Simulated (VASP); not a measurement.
# TiPd (Pmma) in VASP: further runs

TiPd is run at these levels: PBEsol, LDA; tasks: single point.

Program: VASP 6.6.1. These are calculated values, not measurements. Logs are shortened: lines on timing, memory, paths and dates and some standing lists are left out, and cuts for length are marked.

## 1. The cell of the first run

Symmetry: Pmma, No. 51, orthorhombic system. The conventional cell has a = 4.570 Å, b = 2.775 Å, c = 4.876 Å, α = 90.00°, β = 90.00°, γ = 90.00°. Pd (site symmetry mm2) has 8 Ti at 2.73 to 2.87 Å and 4 Pd at 2.78 to 2.92 Å within 3.6 Å. Ti (site symmetry mm2) has 8 Pd at 2.73 to 2.87 Å and 6 Ti at 2.78 to 3.69 Å within 3.7 Å.

## 2. Single point, PBEsol

The input, INCAR:

```
SYSTEM = TiPd
  PREC = Accurate
  ENCUT = 520
  EDIFF = 1E-6
  ISMEAR = -1
  SIGMA = 0.05
  LREAL = .FALSE.
  LASPH = .TRUE.
  NELM = 100
  ALGO = Fast
  ISIF = 2
  LWAVE = .FALSE.
  LCHARG = .FALSE.
  GGA = PS
  NBANDS = 30
```

The input, KPOINTS:

```
regular mesh
0
G
  6 10 6
  0 0 0
```

The input, POSCAR:

```
TiPd
1.0
    4.5704518600      0.0000000000      0.0000000000
    0.0000000000      2.7750899900      0.0000000000
    0.0000000000      0.0000000000      4.8757813000
Pd Ti
2 2
Direct
    0.7500000000      0.5000000000      0.8133955200
    0.2500000000      0.5000000000      0.1866044800
    0.7500000000      0.0000000000      0.2975221400
    0.2500000000      0.0000000000      0.7024778600
```

Potentials or basis: VASP PAW PBE potentials, release 64 (Pd, Ti_sv).

Command:

```bash
> cat potpaw_PBE.64/Pd/POTCAR potpaw_PBE.64/Ti_sv/POTCAR > POTCAR
> mpirun -np 1 vasp_std > vasp.out
```

OUTCAR:

```text
SYSTEM = TiPd
   PREC = Accurate
   ENCUT = 520
   EDIFF = 1E-6
   ISMEAR = -1
   LREAL = .FALSE.
   LASPH = .TRUE.
   NELM = 100
   ISIF = 2
   GGA = PS

 ion  position               nearest neighbor table
   1  0.750  0.500  0.813-   4 2.73   4 2.73   4 2.73   4 2.73   3 2.74   3 2.74   3 2.87   3 2.87
                             2 2.92   2 2.92
   2  0.250  0.500  0.187-   3 2.73   3 2.73   3 2.73   3 2.73   4 2.74   4 2.74   4 2.87   4 2.87
                             1 2.92   1 2.92
   3  0.750  0.000  0.298-   2 2.73   2 2.73   2 2.73   2 2.73   1 2.74   1 2.74   1 2.87   1 2.87

   4  0.250  0.000  0.702-   1 2.73   1 2.73   1 2.73   1 2.73   2 2.74   2 2.74   2 2.87   2 2.87

  LATTYP: Found a simple orthorhombic cell.
 ALAT       =     2.7750899900
 B/A-ratio  =     1.6469562704
 C/A-ratio  =     1.7569813295

  Lattice vectors:

 A1 = (   0.0000000000,  -2.7750899900,   0.0000000000)
 A2 = (   4.5704518600,   0.0000000000,   0.0000000000)
 A3 = (   0.0000000000,   0.0000000000,   4.8757813000)

Analysis of symmetry for initial positions (statically):
=====================================================================
 Subroutine PRICEL returns:
 Original cell was already a primitive cell.

 Routine SETGRP: Setting up the symmetry group for a
 simple orthorhombic supercell.

 Subroutine GETGRP returns: Found  8 space group operations
 (whereof  4 operations were pure point group operations)
 out of a pool of  8 trial point group operations.

The static configuration has the point symmetry C_2h.
 The point group associated with its full space group is D_2h.

Analysis of symmetry for dynamics (positions and initial velocities):
=====================================================================
 Subroutine PRICEL returns:
 Original cell was already a primitive cell.

 Routine SETGRP: Setting up the symmetry group for a
 simple orthorhombic supercell.

 Subroutine GETGRP returns: Found  8 space group operations
 (whereof  4 operations were pure point group operations)
 out of a pool of  8 trial point group operations.

The dynamic configuration has the point symmetry C_2h.
 The point group associated with its full space group is D_2h.

 Subroutine INISYM returns: Found  8 space group operations
 (whereof  4 operations are pure point group operations),
 and found     1 'primitive' translations

----------------------------------------------------------------------------------------

                                     Primitive cell

  volume of cell :      61.8416

  direct lattice vectors                    reciprocal lattice vectors
     4.570451860  0.000000000  0.000000000     0.218796747  0.000000000  0.000000000
     0.000000000  2.775089990  0.000000000     0.000000000  0.360348675  0.000000000
     0.000000000  0.000000000  4.875781300     0.000000000  0.000000000  0.205095335

  length of vectors
     4.570451860  2.775089990  4.875781300     0.218796747  0.360348675  0.205095335

  position of ions in fractional coordinates (direct lattice)
     0.750000000  0.500000000  0.813395520
     0.250000000  0.500000000  0.186604480
     0.750000000  0.000000000  0.297522140
     0.250000000  0.000000000  0.702477860

  ion indices of the primitive-cell ions
   primitive index   ion index
                 1           1
                 2           2
                 3           3
                 4           4

----------------------------------------------------------------------------------------

 KPOINTS: regular mesh

Automatic generation of k-mesh.
 Grid dimensions read from file:
 generate k-points for:    6   10    6

 Generating k-lattice:

  Cartesian coordinates                     Fractional coordinates (reciprocal lattice)
     0.036466125  0.000000000  0.000000000     0.166666667  0.000000000  0.000000000
     0.000000000  0.036034867  0.000000000     0.000000000  0.100000000  0.000000000
     0.000000000  0.000000000  0.034182556     0.000000000  0.000000000  0.166666667

  Length of vectors
     0.036466125  0.036034867  0.034182556

  Shift w.r.t. Gamma in fractional coordinates (k-lattice)
     0.000000000  0.000000000  0.000000000

 Subroutine IBZKPT returns following result:
 ===========================================

 Found     96 irreducible k-points:

 Following reciprocal coordinates:
            Coordinates               Weight
  0.000000  0.000000  0.000000      1.000000
  0.166667  0.000000  0.000000      2.000000
  0.333333  0.000000  0.000000      2.000000
  0.500000  0.000000  0.000000      1.000000
  0.000000  0.100000  0.000000      2.000000
  0.166667  0.100000  0.000000      4.000000
[... 16 lines left out ...]
  0.333333  0.500000  0.000000      2.000000
  0.500000  0.500000  0.000000      1.000000
 [... further k-points ...]
   k-points           NKPTS =     96   k-points in BZ     NKDIM =     96   number of bands    NBANDS=     30
   number of dos      NEDOS =    301   number of ions     NIONS =      4
   total plane-waves  NPLWV =  31104
   dimension x,y,z NGX =    36 NGY =   24 NGZ =   36
   dimension x,y,z NGXF=    72 NGYF=   48 NGZF=   72
   ions per type =               2   2
   NGX,Y,Z   is equivalent  to a cutoff of  13.09, 14.38, 12.27 a.u.
   NGXF,Y,Z  is equivalent  to a cutoff of  26.19, 28.76, 24.55 a.u.
 SYSTEM =  TiPd
   PREC   = accura    normal or accurate (medium, high low for compatibility)
   ISTART =      0    job   : 0-new  1-cont  2-samecut
   ICHARG =      2    charge: 1-file 2-atom 10-const
   ISPIN  =      1    spin polarized calculation?
   LNONCOLLINEAR =      F non collinear calculations
   LSORBIT =      F    spin-orbit coupling
   LASPH  =      T    aspherical Exc in radial PAW
   ENCUT  =  520.0 eV  38.22 Ry    6.18 a.u.   8.50  5.16  9.07*2*pi/ulx,y,z
   NELM   =    100;   NELMIN=  2; NELMDL= -5     # of ELM steps
   EDIFF  = 0.1E-05   stopping-criterion for ELM
   LREAL  =      F    real-space projection
   EDIFFG = 0.1E-04   stopping-criterion for IOM
   NSW    =      0    number of steps for IOM
   IBRION =     -1    ionic relax: 0-MD 1-quasi-New 2-CG
   NFREE  =      0    steps in history (QN), initial steepest desc. (CG)
   ISIF   =      2    stress and relaxation
   ISYM   =      2    0-nonsym 1-usesym 2-fastsym
   POTIM  = 0.5000    time-step for ionic-motion
   TEBEG  =    0.0;   TEEND  =   0.0 temperature during run
   PSTRESS=    0.0 pullay stress
   NELECT =      44.0000    total number of electrons
   NUPDOWN=      -1.0000    fix difference up-down
   EMIN   =  10.00;   EMAX   =-10.00  energy-range for DOS
   EFERMI =   0.00;   METHOD = LEGACY
   ISMEAR =    -1;   SIGMA  =   0.05  broadening in eV -4-tet -1-fermi 0-gaus
   EFERMI_NEDOS =   21; number of points for ismear=-14 and -15
   IALGO  =     68    algorithm
   IMIX   =      4    mixing-type and parameters
     AMIX     =   0.40;   BMIX     =  1.00
     AMIX_MAG =   1.60;   BMIX_MAG =  1.00
  volume/ion in A,a.u.               =      15.46       104.33
  Fermi-wavevector in a.u.,A,eV,Ry     =   1.461500  2.761835 29.061815  2.135983
  Thomas-Fermi vector in A             =   2.577825
   LORBIT       =      0    0 simple, 1 ext, 2 COOP (PROOUT), +10 PAW based schemes
   GGA     = PS    functional components
   LHFCALC =     F    Hartree Fock is set to
   AEXX    =    0.0000 exact exchange contribution
   IVDW    =     0    specifies the selected vdW correction
   LEPSILON=     F    determine dielectric tensor
   LRPA    =     F    only Hartree local field effects (RPA)
 non-spin polarized calculation
 RMM-DIIS sequential band-by-band and
  energy-cutoff  :      520.00
  volume of cell :       61.84
 maximum number of plane-waves:      1692
 NGX is ok and might be reduce to    36
   NGX = 17   NGY = 11   NGZ = 19

 number of electron      44.0000001 magnetization

 Free energy of the ion-electron system (eV)
  ---------------------------------------------------
  ext. energy  EPLUGINS =         0.00000000
  ---------------------------------------------------
  free energy    TOTEN  =       -30.88062075 eV

  energy without entropy =      -30.84504367  energy(sigma->0) =      -30.86283221

 E-fermi :   9.8177     XC(G=0): -12.6567

 val. band max:        9.8167939594   @ k =   0.3333   0.5000   0.5000
 cond. band min:       9.8180630423   @ k =   0.5000   0.0000   0.1667
 fundamental gap:      0.0012690829
 Fermi energy:         9.8176784494

 k-point     1 :       0.0000    0.0000    0.0000
  band No.  band energies     occupation
      1     -47.1421      2.00000
      2     -47.1134      2.00000
      3     -23.6050      2.00000
      4     -23.5844      2.00000
      5     -23.4725      2.00000
      6     -23.4609      2.00000
[... 22 lines left out ...]
     29      12.4659      0.00000
     30      12.6619      0.00000

 k-point     2 :       0.1667    0.0000    0.0000
  band No.  band energies     occupation
      1     -47.1400      2.00000
      2     -47.1151      2.00000
      3     -23.6055      2.00000
      4     -23.5844      2.00000
      5     -23.4719      2.00000
      6     -23.4652      2.00000
[... 22 lines left out ...]
     29      12.3809      0.00000
     30      12.4592      0.00000

 k-point     3 :       0.3333    0.0000    0.0000
  band No.  band energies     occupation
      1     -47.1344      2.00000
      2     -47.1200      2.00000
      3     -23.6035      2.00000
      4     -23.5874      2.00000
      5     -23.4722      2.00000
      6     -23.4721      2.00000
[... 22 lines left out ...]
     29      12.3568      0.00000
     30      12.4453      0.00000

 k-point     4 :       0.5000    0.0000    0.0000
  band No.  band energies     occupation
      1     -47.1271      2.00000
      2     -47.1271      2.00000
      3     -23.5959      2.00000
      4     -23.5959      2.00000
      5     -23.4738      2.00000
      6     -23.4738      2.00000
[... 22 lines left out ...]
     29      12.4167      0.00000
     30      12.4226      0.00000

 k-point     5 :       0.0000    0.1000    0.0000
  band No.  band energies     occupation
      1     -47.1354      2.00000
      2     -47.1069      2.00000
      3     -23.5995      2.00000
      4     -23.5786      2.00000
      5     -23.4673      2.00000
      6     -23.4559      2.00000
[... 22 lines left out ...]
     29      12.3635      0.00000
     30      12.9493      0.00000
[... 526 lines left out ...]
     29      13.0074      0.00000
     30      14.5190      0.00000

 k-point    22 :       0.1667    0.5000    0.0000
  band No.  band energies     occupation
      1     -47.0699      2.00000
      2     -47.0468      2.00000
      3     -23.6181      2.00000
      4     -23.5850      2.00000
      5     -23.5432      2.00000
      6     -23.5248      2.00000
[... 22 lines left out ...]
     29      13.0495      0.00000
     30      14.5253      0.00000

 k-point    23 :       0.3333    0.5000    0.0000
  band No.  band energies     occupation
      1     -47.0652      2.00000
      2     -47.0518      2.00000
      3     -23.6091      2.00000
      4     -23.5900      2.00000
      5     -23.5365      2.00000
      6     -23.5277      2.00000
[... 22 lines left out ...]
     29      13.0174      0.00000
     30      15.0161      0.00000

 k-point    24 :       0.5000    0.5000    0.0000
  band No.  band energies     occupation
      1     -47.0586      2.00000
      2     -47.0586      2.00000
      3     -23.5985      2.00000
      4     -23.5985      2.00000
      5     -23.5311      2.00000
      6     -23.5311      2.00000
[... 22 lines left out ...]
     29      13.5382      0.00000
     30      13.5384      0.00000

 [... further k-points ...]

------------------------ aborting loop because EDIFF is reached ----------------------------------------

  FORCE on cell =-STRESS in cart. coord.  units (eV):
  Direction    XX          YY          ZZ          XY          YZ          ZX
  --------------------------------------------------------------------------------------
  -------------------------------------------------------------------------------------
  Total       -1.5938062     -1.6570874     -1.5495037      0.0000000      0.0000000      0.0000000
  in kB      -41.2919757    -42.9314516    -40.1441972      0.0000000      0.0000000      0.0000000
  external PRESSURE =     -41.4558748 kB  Pullay stress =       0.0000000 kB

 VOLUME and BASIS-vectors are now :
 -----------------------------------------------------------------------------
  energy-cutoff  :      520.00
  volume of cell :       61.84
      direct lattice vectors                 reciprocal lattice vectors
     4.570451860  0.000000000  0.000000000     0.218796747  0.000000000  0.000000000
     0.000000000  2.775089990  0.000000000     0.000000000  0.360348675  0.000000000
     0.000000000  0.000000000  4.875781300     0.000000000  0.000000000  0.205095335

 POSITION                                       TOTAL-FORCE (eV/Angst)
 -----------------------------------------------------------------------------------
      3.42784      1.38754      3.96594        -0.000000     -0.000000     -0.007840
      1.14261      1.38754      0.90984        -0.000000      0.000000      0.007840
      3.42784      0.00000      1.45065        -0.000000     -0.000000     -0.008045
      1.14261      0.00000      3.42513         0.000000     -0.000000      0.008045
 -----------------------------------------------------------------------------------
    total drift:                                0.000000      0.000000     -0.000000

  FREE ENERGIE OF THE ION-ELECTRON SYSTEM (eV)
  ---------------------------------------------------
  free  energy   TOTEN  =       -30.8806207453 eV

  energy  without entropy=      -30.8450436675  energy(sigma->0) =      -30.86283221
```

Wall time 4.5 min (1 thread of Intel Xeon Platinum 8488C (Sapphire Rapids), shared host); peak memory 0.29 GiB.

What came out:

- Free energy: -30.8806 eV
- Pressure: -4.1 GPa
- Largest force: 0.008 eV/Å
- Band gap on the k mesh: zero (bands 22 and 23 overlap by 1.61 eV)

Forces on the atoms (eV/Å):
```
Pd   0.000  0.000 -0.008
Pd   0.000  0.000  0.008
Ti   0.000  0.000 -0.008
Ti   0.000  0.000  0.008
```

Caveat: the cell stands under tension; the PAW data sets were made with another functional, which shifts forces and pressure a little.

## 3. Single point, LDA

The input, INCAR:

```
SYSTEM = TiPd
PREC     = Accurate       ! precision mode
ENCUT    = 520            ! plane-wave cutoff, eV
EDIFF    = 1E-6           ! SCF threshold, eV
ISMEAR   = -1             ! smearing method
SIGMA    = 0.05           ! smearing width, eV
LREAL    = .FALSE.        ! projectors in reciprocal space
LASPH    = .TRUE.         ! aspherical terms in the spheres
NELM     = 80             ! most SCF steps
ALGO     = Fast           ! electronic algorithm
ISIF     = 2              ! what is computed and relaxed
LWAVE    = .FALSE.        ! write WAVECAR
LCHARG   = .FALSE.        ! write CHGCAR
GGA      = CA             ! functional
NBANDS   = 30             ! bands
```

KPOINTS is that of step 2.

POSCAR is that of step 2.

Potentials or basis: VASP PAW LDA potentials, release 64 (Pd, Ti_sv).

Command:

```bash
> cat potpaw_LDA.64/Pd/POTCAR potpaw_LDA.64/Ti_sv/POTCAR > POTCAR
> mpirun -np 1 vasp_std > vasp.out
```

Run time: 3.4 min. Hardware: 1 thread of Intel Xeon Platinum 8488C (Sapphire Rapids), shared host; peak memory 0.27 GiB.

Results (log left out):

* Free energy: -32.3718 eV
* Pressure: -8.8 GPa
* Largest force: 0.046 eV/Å
* Band gap on the k mesh: zero (bands 22 and 23 overlap by 1.62 eV)

Forces on the atoms (eV/Å):
```
Pd   0.000  0.000  0.004
Pd   0.000  0.000 -0.004
Ti   0.000  0.000 -0.046
Ti   0.000  0.000  0.046
```

Stress tensor (GPa, compression positive):
```
-8.89  0.00  0.00
 0.00 -9.17  0.00
 0.00  0.00 -8.24
```

Levels at points of the mesh, in eV from the Fermi level:
| k point | band 20 | band 21 | band 22 | band 23 | band 24 | band 25 |
| --- | --- | --- | --- | --- | --- | --- |
| (0.00, 0.00, 0.00) | -1.81 | -0.64 | -0.26 | -0.09 | 0.34 | 0.47 |
| (0.50, 0.00, 0.00) | -2.26 | -0.68 | -0.68 | 0.44 | 0.44 | 0.78 |
| (0.00, 0.50, 0.00) | -1.40 | -1.26 | -0.72 | -0.02 | 0.30 | 0.79 |
| (0.50, 0.50, 0.00) | -0.64 | -0.57 | -0.57 | 0.35 | 0.35 | 0.77 |
| (0.00, 0.00, 0.50) | -2.26 | -0.98 | -0.45 | -0.31 | 0.07 | 0.15 |
| (0.50, 0.00, 0.50) | -2.14 | -1.51 | -1.51 | -0.72 | -0.72 | 0.84 |
| (0.00, 0.50, 0.50) | -0.41 | -0.22 | 0.33 | 0.36 | 0.36 | 0.59 |
| (0.50, 0.50, 0.50) | 0.02 | 0.90 | 0.90 | 1.11 | 1.11 | 1.33 |

Caveat: the cell stands under tension.
